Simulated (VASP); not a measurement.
# Sr2NCl (R-3m) in VASP: a series of runs

Runs on Sr2NCl. Level: LDA. Tasks: single point.

Everything below comes from runs of VASP 6.6.1. Logs are shortened: lines on timing, memory, paths and dates and some standing lists are left out, and cuts for length are marked.

## (1) The cell of the first run

The structure is trigonal, space group R-3m (No. 166). The conventional cell has a = 3.889 Å, b = 3.889 Å, c = 20.480 Å, α = 90.00°, β = 90.00°, γ = 120.00°. Sr (site symmetry 3m) has 3 N at 2.60 Å as nearest neighbours. N (site symmetry -3m) is surrounded by 6 Sr at 2.60 Å. Cl (site symmetry -3m) has 6 Sr at 3.07 Å as nearest neighbours.

## (2) Single point, LDA (strain -0.0200 x Voigt [0, 0, 1, 0, 0, 0], atoms carried along)

The input, INCAR:

```
ALGO = Fast
EDIFF = 1E-6
ENCUT = 520
GGA = CA
ISIF = 2
ISMEAR = 0
LASPH = True
LCHARG = False
LREAL = False
LWAVE = False
NBANDS = 24
NELM = 100
PREC = Accurate
SIGMA = 0.05
```

The input, KPOINTS:

```
k-points
0
Gamma
  9 9 9
```

The input, POSCAR:

```
Sr2NCl
1.0
    1.9442986176      1.1225413302      6.8265820000
   -1.9442986176      1.1225413302      6.8265820000
    0.0000000000     -2.2450826605      6.8265820000
Sr N Cl
2 1 1
Direct
    0.2308000000      0.2308000000      0.2308000000
    0.7692000000      0.7692000000      0.7692000000
    0.5000000000      0.5000000000      0.5000000000
    0.0000000000      0.0000000000      0.0000000000
```

Potentials or basis: VASP PAW LDA potentials, release 64 (Sr_sv, N, Cl).

Started as:

```console
> cat potpaw_LDA.64/Sr_sv/POTCAR potpaw_LDA.64/N/POTCAR potpaw_LDA.64/Cl/POTCAR > POTCAR
> mpirun -np 1 vasp_std > vasp.out
```

OUTCAR:

```text
EDIFF = 1E-6
   ENCUT = 520
   GGA = CA
   ISIF = 2
   ISMEAR = 0
   LASPH = True
   LREAL = False
   NELM = 100
   PREC = Accurate

 ion  position               nearest neighbor table
   1  0.231  0.231  0.231-   3 2.60   3 2.60   3 2.60   4 3.07   4 3.07   4 3.07   2 3.46   2 3.46
                             2 3.46   2 4.76   2 4.76   2 4.76
   2  0.769  0.769  0.769-   3 2.60   3 2.60   3 2.60   4 3.07   4 3.07   4 3.07   1 3.46   1 3.46
                             1 3.46   1 4.76   1 4.76   1 4.76
   3  0.500  0.500  0.500-   1 2.60   2 2.60   1 2.60   1 2.60   2 2.60   2 2.60
   4  0.000  0.000  0.000-   2 3.07   1 3.07   2 3.07   2 3.07   1 3.07   1 3.07

  LATTYP: Found a trigonal (rhomboedric) cell.
 ALAT       =     7.1862798411
 COS(alpha) =     0.8535977739

  Lattice vectors:

 A1 = (   1.9442986176,   1.1225413302,   6.8265820000)
 A2 = (  -1.9442986176,   1.1225413302,   6.8265820000)
 A3 = (   0.0000000000,  -2.2450826605,   6.8265820000)

Analysis of symmetry for initial positions (statically):
=====================================================================
 Subroutine PRICEL returns:
 Original cell was already a primitive cell.

 Routine SETGRP: Setting up the symmetry group for a
 trigonal (rhombohedral) supercell.

 Subroutine GETGRP returns: Found 12 space group operations
 (whereof 12 operations were pure point group operations)
 out of a pool of 12 trial point group operations.

The static configuration has the point symmetry D_3d.

Analysis of symmetry for dynamics (positions and initial velocities):
=====================================================================
 Subroutine PRICEL returns:
 Original cell was already a primitive cell.

 Routine SETGRP: Setting up the symmetry group for a
 trigonal (rhombohedral) supercell.

 Subroutine GETGRP returns: Found 12 space group operations
 (whereof 12 operations were pure point group operations)
 out of a pool of 12 trial point group operations.

The dynamic configuration has the point symmetry D_3d.

 Subroutine INISYM returns: Found 12 space group operations
 (whereof 12 operations are pure point group operations),
 and found     1 'primitive' translations

----------------------------------------------------------------------------------------

                                     Primitive cell

  volume of cell :      89.3964

  direct lattice vectors                    reciprocal lattice vectors
     1.944298618  1.122541330  6.826582000     0.257162143  0.148472633  0.048828731
    -1.944298618  1.122541330  6.826582000    -0.257162143  0.148472633  0.048828731
     0.000000000 -2.245082661  6.826582000     0.000000000 -0.296945265  0.048828731

  length of vectors
     7.186279841  7.186279841  7.186279841     0.300933108  0.300933108  0.300933108

  position of ions in fractional coordinates (direct lattice)
     0.230800000  0.230800000  0.230800000
     0.769200000  0.769200000  0.769200000
     0.500000000  0.500000000  0.500000000
     0.000000000  0.000000000  0.000000000

  ion indices of the primitive-cell ions
   primitive index   ion index
                 1           1
                 2           2
                 3           3
                 4           4

----------------------------------------------------------------------------------------

 KPOINTS: k-points

Automatic generation of k-mesh.
 Grid dimensions read from file:
 generate k-points for:    9    9    9

 Generating k-lattice:

  Cartesian coordinates                     Fractional coordinates (reciprocal lattice)
     0.028573571  0.016496959  0.005425415     0.111111111 -0.000000000  0.000000000
    -0.028573571  0.016496959  0.005425415    -0.000000000  0.111111111  0.000000000
     0.000000000 -0.032993918  0.005425415     0.000000000  0.000000000  0.111111111

  Length of vectors
     0.033437012  0.033437012  0.033437012

  Shift w.r.t. Gamma in fractional coordinates (k-lattice)
     0.000000000  0.000000000  0.000000000

 Subroutine IBZKPT returns following result:
 ===========================================

 Found     85 irreducible k-points:

 Following reciprocal coordinates:
            Coordinates               Weight
  0.000000  0.000000  0.000000      1.000000
  0.111111 -0.000000  0.000000      6.000000
  0.222222 -0.000000  0.000000      6.000000
  0.333333  0.000000 -0.000000      6.000000
  0.444444 -0.000000  0.000000      6.000000
  0.111111  0.111111  0.000000      6.000000
[... 16 lines left out ...]
 -0.333333  0.333333  0.000000      6.000000
  0.444444  0.444444  0.000000      6.000000
 [... further k-points ...]
   k-points           NKPTS =     85   k-points in BZ     NKDIM =     85   number of bands    NBANDS=     24
   number of dos      NEDOS =    301   number of ions     NIONS =      4
   total plane-waves  NPLWV = 157464
   dimension x,y,z NGX =    54 NGY =   54 NGZ =   54
   dimension x,y,z NGXF=   108 NGYF=  108 NGZF=  108
   ions per type =               2   1   1
   NGX,Y,Z   is equivalent  to a cutoff of  12.49, 12.49, 12.49 a.u.
   NGXF,Y,Z  is equivalent  to a cutoff of  24.98, 24.98, 24.98 a.u.
 SYSTEM =  unknown system
   PREC   = accura    normal or accurate (medium, high low for compatibility)
   ISTART =      0    job   : 0-new  1-cont  2-samecut
   ICHARG =      2    charge: 1-file 2-atom 10-const
   ISPIN  =      1    spin polarized calculation?
   LNONCOLLINEAR =      F non collinear calculations
   LSORBIT =      F    spin-orbit coupling
   LASPH  =      T    aspherical Exc in radial PAW
   ENCUT  =  520.0 eV  38.22 Ry    6.18 a.u.  13.36 13.36 13.36*2*pi/ulx,y,z
   NELM   =    100;   NELMIN=  2; NELMDL= -5     # of ELM steps
   EDIFF  = 0.1E-05   stopping-criterion for ELM
   LREAL  =      F    real-space projection
[... 7 lines left out ...]
   TEBEG  =    0.0;   TEEND  =   0.0 temperature during run
   PSTRESS=    0.0 pullay stress
   NELECT =      32.0000    total number of electrons
   NUPDOWN=      -1.0000    fix difference up-down
   EMIN   =  10.00;   EMAX   =-10.00  energy-range for DOS
   EFERMI =   0.00;   METHOD = LEGACY
   ISMEAR =     0;   SIGMA  =   0.05  broadening in eV -4-tet -1-fermi 0-gaus
   EFERMI_NEDOS =   21; number of points for ismear=-14 and -15
   IALGO  =     68    algorithm
   IMIX   =      4    mixing-type and parameters
     AMIX     =   0.40;   BMIX     =  1.00
     AMIX_MAG =   1.60;   BMIX_MAG =  1.00
  volume/ion in A,a.u.               =      22.35       150.82
  Fermi-wavevector in a.u.,A,eV,Ry     =   1.162389  2.196597 18.383491  1.351148
  Thomas-Fermi vector in A             =   2.298951
   LORBIT       =      0    0 simple, 1 ext, 2 COOP (PROOUT), +10 PAW based schemes
   GGA     = CA    functional components
   LHFCALC =     F    Hartree Fock is set to
   AEXX    =    0.0000 exact exchange contribution
   IVDW    =     0    specifies the selected vdW correction
   LEPSILON=     F    determine dielectric tensor
   LRPA    =     F    only Hartree local field effects (RPA)
 non-spin polarized calculation
 RMM-DIIS sequential band-by-band and
 Gauss-broadening in eV      SIGMA  =   0.05
  energy-cutoff  :      520.00
  volume of cell :       89.40
 maximum number of plane-waves:      2426
 NGX is ok and might be reduce to    54
   NGX = 27   NGY = 27   NGZ = 27

 number of electron      32.0000000 magnetization

 Free energy of the ion-electron system (eV)
  ---------------------------------------------------
  ext. energy  EPLUGINS =         0.00000000
  ---------------------------------------------------
  free energy    TOTEN  =       -21.40101711 eV

  energy without entropy =      -21.40101711  energy(sigma->0) =      -21.40101711

 E-fermi :   3.0801     XC(G=0):  -9.7603

 val. band max:        2.7554730481   @ k =  -0.4444   0.4444   0.0000
 cond. band min:       4.4732541752   @ k =  -0.4444  -0.4444   0.1111
 fundamental gap:      1.7177811272
 Fermi energy:         3.0800601224

 k-point     1 :       0.0000    0.0000    0.0000
  band No.  band energies     occupation
      1     -30.8682      2.00000
      2     -30.7573      2.00000
      3     -14.2549      2.00000
      4     -12.8485      2.00000
      5     -12.8485      2.00000
      6     -12.8258      2.00000
[... 16 lines left out ...]
     23       8.2657      0.00000
     24       8.8943      0.00000

 k-point     2 :       0.1111   -0.0000    0.0000
  band No.  band energies     occupation
      1     -30.8604      2.00000
      2     -30.7556      2.00000
      3     -14.1937      2.00000
      4     -13.0571      2.00000
      5     -12.9595      2.00000
      6     -12.8721      2.00000
[... 16 lines left out ...]
     23       8.3244      0.00000
     24       8.9822      0.00000

 k-point     3 :       0.2222   -0.0000    0.0000
  band No.  band energies     occupation
      1     -30.8397      2.00000
      2     -30.7522      2.00000
      3     -14.0312      2.00000
      4     -13.3482      2.00000
      5     -13.1428      2.00000
      6     -12.9259      2.00000
[... 16 lines left out ...]
     23       8.5217      0.00000
     24       9.5986      0.00000

 k-point     4 :       0.3333    0.0000   -0.0000
  band No.  band energies     occupation
      1     -30.8134      2.00000
      2     -30.7509      2.00000
      3     -13.8494      2.00000
      4     -13.5418      2.00000
      5     -13.3140      2.00000
      6     -12.9815      2.00000
[... 16 lines left out ...]
     23       9.2949      0.00000
     24       9.8506      0.00000

 k-point     5 :       0.4444   -0.0000    0.0000
  band No.  band energies     occupation
      1     -30.7923      2.00000
      2     -30.7540      2.00000
      3     -13.7912      2.00000
      4     -13.6172      2.00000
      5     -13.3374      2.00000
      6     -13.0157      2.00000
[... 16 lines left out ...]
     23      10.0387      0.00000
     24      10.4123      0.00000

 k-point     6 :       0.1111    0.1111    0.0000
  band No.  band energies     occupation
      1     -30.8603      2.00000
      2     -30.7557      2.00000
      3     -14.1875      2.00000
      4     -13.1130      2.00000
      5     -12.9104      2.00000
      6     -12.8737      2.00000
[... 16 lines left out ...]
     23       8.4903      0.00000
     24       8.9011      0.00000
[... 379 lines left out ...]
 k-point    21 :       0.4444    0.3333   -0.0000
  band No.  band energies     occupation
      1     -30.7982      2.00000
      2     -30.7523      2.00000
      3     -13.9535      2.00000
      4     -13.4812      2.00000
      5     -13.1280      2.00000
      6     -13.0853      2.00000
[... 16 lines left out ...]
     23       9.3818      0.00000
     24       9.9121      0.00000

 k-point    22 :      -0.4444    0.3333   -0.0000
  band No.  band energies     occupation
      1     -30.7813      2.00000
      2     -30.7570      2.00000
      3     -13.8945      2.00000
      4     -13.4439      2.00000
      5     -13.3030      2.00000
      6     -13.0140      2.00000
[... 16 lines left out ...]
     23       9.8421      0.00000
     24      10.3019      0.00000

 k-point    23 :      -0.3333    0.3333    0.0000
  band No.  band energies     occupation
      1     -30.7668      2.00000
      2     -30.7668      2.00000
      3     -13.7995      2.00000
      4     -13.4837      2.00000
      5     -13.3370      2.00000
      6     -13.0958      2.00000
[... 16 lines left out ...]
     23       9.4853      0.00000
     24      10.4763      0.00000

 k-point    24 :       0.4444    0.4444    0.0000
  band No.  band energies     occupation
      1     -30.7929      2.00000
      2     -30.7534      2.00000
      3     -14.0308      2.00000
      4     -13.4403      2.00000
      5     -13.0445      2.00000
      6     -13.0286      2.00000
[... 16 lines left out ...]
     23       9.4605      0.00000
     24       9.4969      0.00000

 [... further k-points ...]

------------------------ aborting loop because EDIFF is reached ----------------------------------------

  FORCE on cell =-STRESS in cart. coord.  units (eV):
  Direction    XX          YY          ZZ          XY          YZ          ZX
  --------------------------------------------------------------------------------------
  -------------------------------------------------------------------------------------
  Total       -1.5112338     -1.5112338     -0.3627305      0.0000000      0.0000000      0.0000000
  in kB      -27.0845969    -27.0845969     -6.5009191      0.0000000      0.0000000      0.0000000
  external PRESSURE =     -20.2233710 kB  Pullay stress =       0.0000000 kB

 VOLUME and BASIS-vectors are now :
 -----------------------------------------------------------------------------
  energy-cutoff  :      520.00
  volume of cell :       89.40
      direct lattice vectors                 reciprocal lattice vectors
     1.944298618  1.122541330  6.826582000     0.257162143  0.148472633  0.048828731
    -1.944298618  1.122541330  6.826582000    -0.257162143  0.148472633  0.048828731
     0.000000000 -2.245082661  6.826582000     0.000000000 -0.296945265  0.048828731

 POSITION                                       TOTAL-FORCE (eV/Angst)
 -----------------------------------------------------------------------------------
      0.00000     -0.00000      4.72673         0.000000     -0.000000      0.027082
      0.00000     -0.00000     15.75302         0.000000      0.000000     -0.027082
      0.00000     -0.00000     10.23987         0.000000     -0.000000      0.000000
      0.00000      0.00000      0.00000         0.000000      0.000000     -0.000000
 -----------------------------------------------------------------------------------
    total drift:                               -0.000000     -0.000000      0.000000

  FREE ENERGIE OF THE ION-ELECTRON SYSTEM (eV)
  ---------------------------------------------------
  free  energy   TOTEN  =       -21.4010171104 eV

  energy  without entropy=      -21.4010171104  energy(sigma->0) =      -21.40101711
```

Wall time 8 min (1 thread of Intel Xeon 6975P-C (Granite Rapids), shared host); peak memory 0.43 GiB.

Results:

```
Free energy            : -21.4010 eV
Pressure               : -2.0 GPa
Largest force          : 0.027 eV/Å
Band gap on the k mesh : 1.72 eV, indirect (least direct gap 1.74 eV)
```

Forces in eV/Å, atoms in the order of the input:
```
Sr   0.000  0.000  0.027
Sr   0.000  0.000 -0.027
N    0.000  0.000  0.000
Cl   0.000  0.000  0.000
```

Levels at points of the mesh, in eV from the valence-band top:
```
           k point  band 14  band 15  band 16  band 17  band 18  band 19
(0.00, 0.00, 0.00)    -0.88    -0.23    -0.23     2.02     3.48     4.13
```

Caveat: an odd mesh through Γ misses points on the zone boundary, where band edges often lie.

## (3) Single point, LDA (strain -0.0100 x Voigt [0, 0, 1, 0, 0, 0], atoms carried along)

The input, INCAR:

```
ALGO = Fast
EDIFF = 1E-6
ENCUT = 520
ISIF = 2
ISMEAR = 0
LASPH = T
LCHARG = F
LREAL = F
LWAVE = F
NBANDS = 24
NELM = 100
PREC = Accurate
SIGMA = 0.05
```

KPOINTS is that of step 2.

The input, POSCAR:

```
Sr2NCl
1.0
    1.9442986176      1.1225413302      6.8962410000
   -1.9442986176      1.1225413302      6.8962410000
    0.0000000000     -2.2450826605      6.8962410000
Sr N Cl
2 1 1
Direct
    0.2308000000      0.2308000000      0.2308000000
    0.7692000000      0.7692000000      0.7692000000
    0.5000000000      0.5000000000      0.5000000000
    0.0000000000      0.0000000000      0.0000000000
```

Potentials or basis: VASP PAW LDA potentials, release 64 (Sr_sv, N, Cl).

Started as:

```console
> cat potpaw_LDA.64/Sr_sv/POTCAR potpaw_LDA.64/N/POTCAR potpaw_LDA.64/Cl/POTCAR > POTCAR
> mpirun -np 1 vasp_std > vasp.out
```

Wall time 8.2 min (1 thread of Intel Xeon 6975P-C (Granite Rapids), shared host); peak memory 0.42 GiB.

Results (log left out):

```yaml
Free_energy: -21.3947 eV
Pressure: -2.6 GPa
Largest_force: 0.049 eV/Å
Band_gap_on_the_k_mesh: 1.75 eV, indirect (least direct gap 1.76 eV)
```

Forces on the atoms (eV/Å):
```
Sr   0.000  0.000 -0.049
Sr   0.000  0.000  0.049
N    0.000  0.000  0.000
Cl   0.000  0.000  0.000
```

Stress tensor (GPa, compression positive):
```
-3.04  0.00  0.00
 0.00 -3.04  0.00
 0.00  0.00 -1.69
```

Levels at points of the mesh, in eV from the valence-band top:
```csv
k point,band 14,band 15,band 16,band 17,band 18,band 19
"(0.00, 0.00, 0.00)",-0.88,-0.19,-0.19,1.98,3.47,4.18
```

Caveat: an odd mesh through Γ misses points on the zone boundary, where band edges often lie.

## (4) Single point, LDA (strain -0.0150 x Voigt [0, 0, 1, 0, 0, 0], atoms carried along)

The input, INCAR:

```
ALGO     = Fast           # electronic algorithm
EDIFF    = 1E-7           # SCF threshold, eV
ENCUT    = 520            # plane-wave cutoff, eV
ISIF     = 2              # what is computed and relaxed
ISMEAR   = 0              # smearing method
LASPH    = T              # aspherical terms in the spheres
LCHARG   = T              # write CHGCAR
LELF     = T              # ELF
LREAL    = F              # projectors in reciprocal space
LVHAR    = T            
LWAVE    = F              # write WAVECAR
NBANDS   = 24             # bands
NELM     = 100            # most SCF steps
PREC     = Accurate       # precision mode
SIGMA    = 0.05           # smearing width, eV
```

KPOINTS is that of step 3.

The input, POSCAR:

```
Sr2NCl
1.0
    1.9442986176      1.1225413302      6.8614115000
   -1.9442986176      1.1225413302      6.8614115000
    0.0000000000     -2.2450826605      6.8614115000
Sr N Cl
2 1 1
Direct
    0.2308000000      0.2308000000      0.2308000000
    0.7692000000      0.7692000000      0.7692000000
    0.5000000000      0.5000000000      0.5000000000
    0.0000000000      0.0000000000      0.0000000000
```

Started as:

```console
> cat potpaw_LDA.64/Sr_sv/POTCAR potpaw_LDA.64/N/POTCAR potpaw_LDA.64/Cl/POTCAR > POTCAR
> mpirun -np 1 vasp_std > vasp.out
```

It took 9.3 min on 1 thread of Intel Xeon 6975P-C (Granite Rapids), shared host; peak memory 0.43 GiB.

It converged, with:

| Property | Result |
| --- | --- |
| Free energy | -21.3986 eV |
| Pressure | -2.3 GPa |
| Largest force | 0.009 eV/Å |
| Band gap on the k mesh | 1.74 eV, indirect (least direct gap 1.75 eV) |

Forces on the atoms (eV/Å):
```
Sr   0.000  0.000 -0.009
Sr   0.000  0.000  0.009
N    0.000  0.000  0.000
Cl   0.000  0.000  0.000
```

Stress tensor (GPa, compression positive):
```
-2.88  0.00  0.00
 0.00 -2.88  0.00
 0.00  0.00 -1.17
```

Levels at points of the mesh, in eV from the valence-band top:
```csv
k point,band 14,band 15,band 16,band 17,band 18,band 19
"(0.00, 0.00, 0.00)",-0.88,-0.21,-0.21,2.00,3.47,4.16
```

Caveat: an odd mesh through Γ misses points on the zone boundary, where band edges often lie.

## (5) Summary

```csv
cell,further INCAR settings,gap on the mesh (eV),pressure (GPa),largest force (eV/Å)
"strain -0.0200 x Voigt [0, 0, 1, 0, 0, 0], atoms carried along",ALGO = Fast; EDIFF = 1e-06; NBANDS = 24,1.72,-2.0,0.03
"strain -0.0100 x Voigt [0, 0, 1, 0, 0, 0], atoms carried along",ALGO = Fast; EDIFF = 1e-06; NBANDS = 24,1.75,-2.6,0.05
"strain -0.0150 x Voigt [0, 0, 1, 0, 0, 0], atoms carried along",ALGO = Fast; EDIFF = 1e-07; NBANDS = 24,1.74,-2.3,0.01
```

Alike in all rows: task single point; level LDA; potentials or basis VASP PAW LDA potentials, release 64 (Sr_sv, N, Cl); no spin polarisation; k mesh 9 × 9 × 9; cutoff (eV) 520; smearing gaussian 0.05 eV.

Caveats: an odd mesh through Γ misses points on the zone boundary, where band edges often lie.

Total energies depend on the potentials used, so only differences within one code and one set of settings carry meaning.
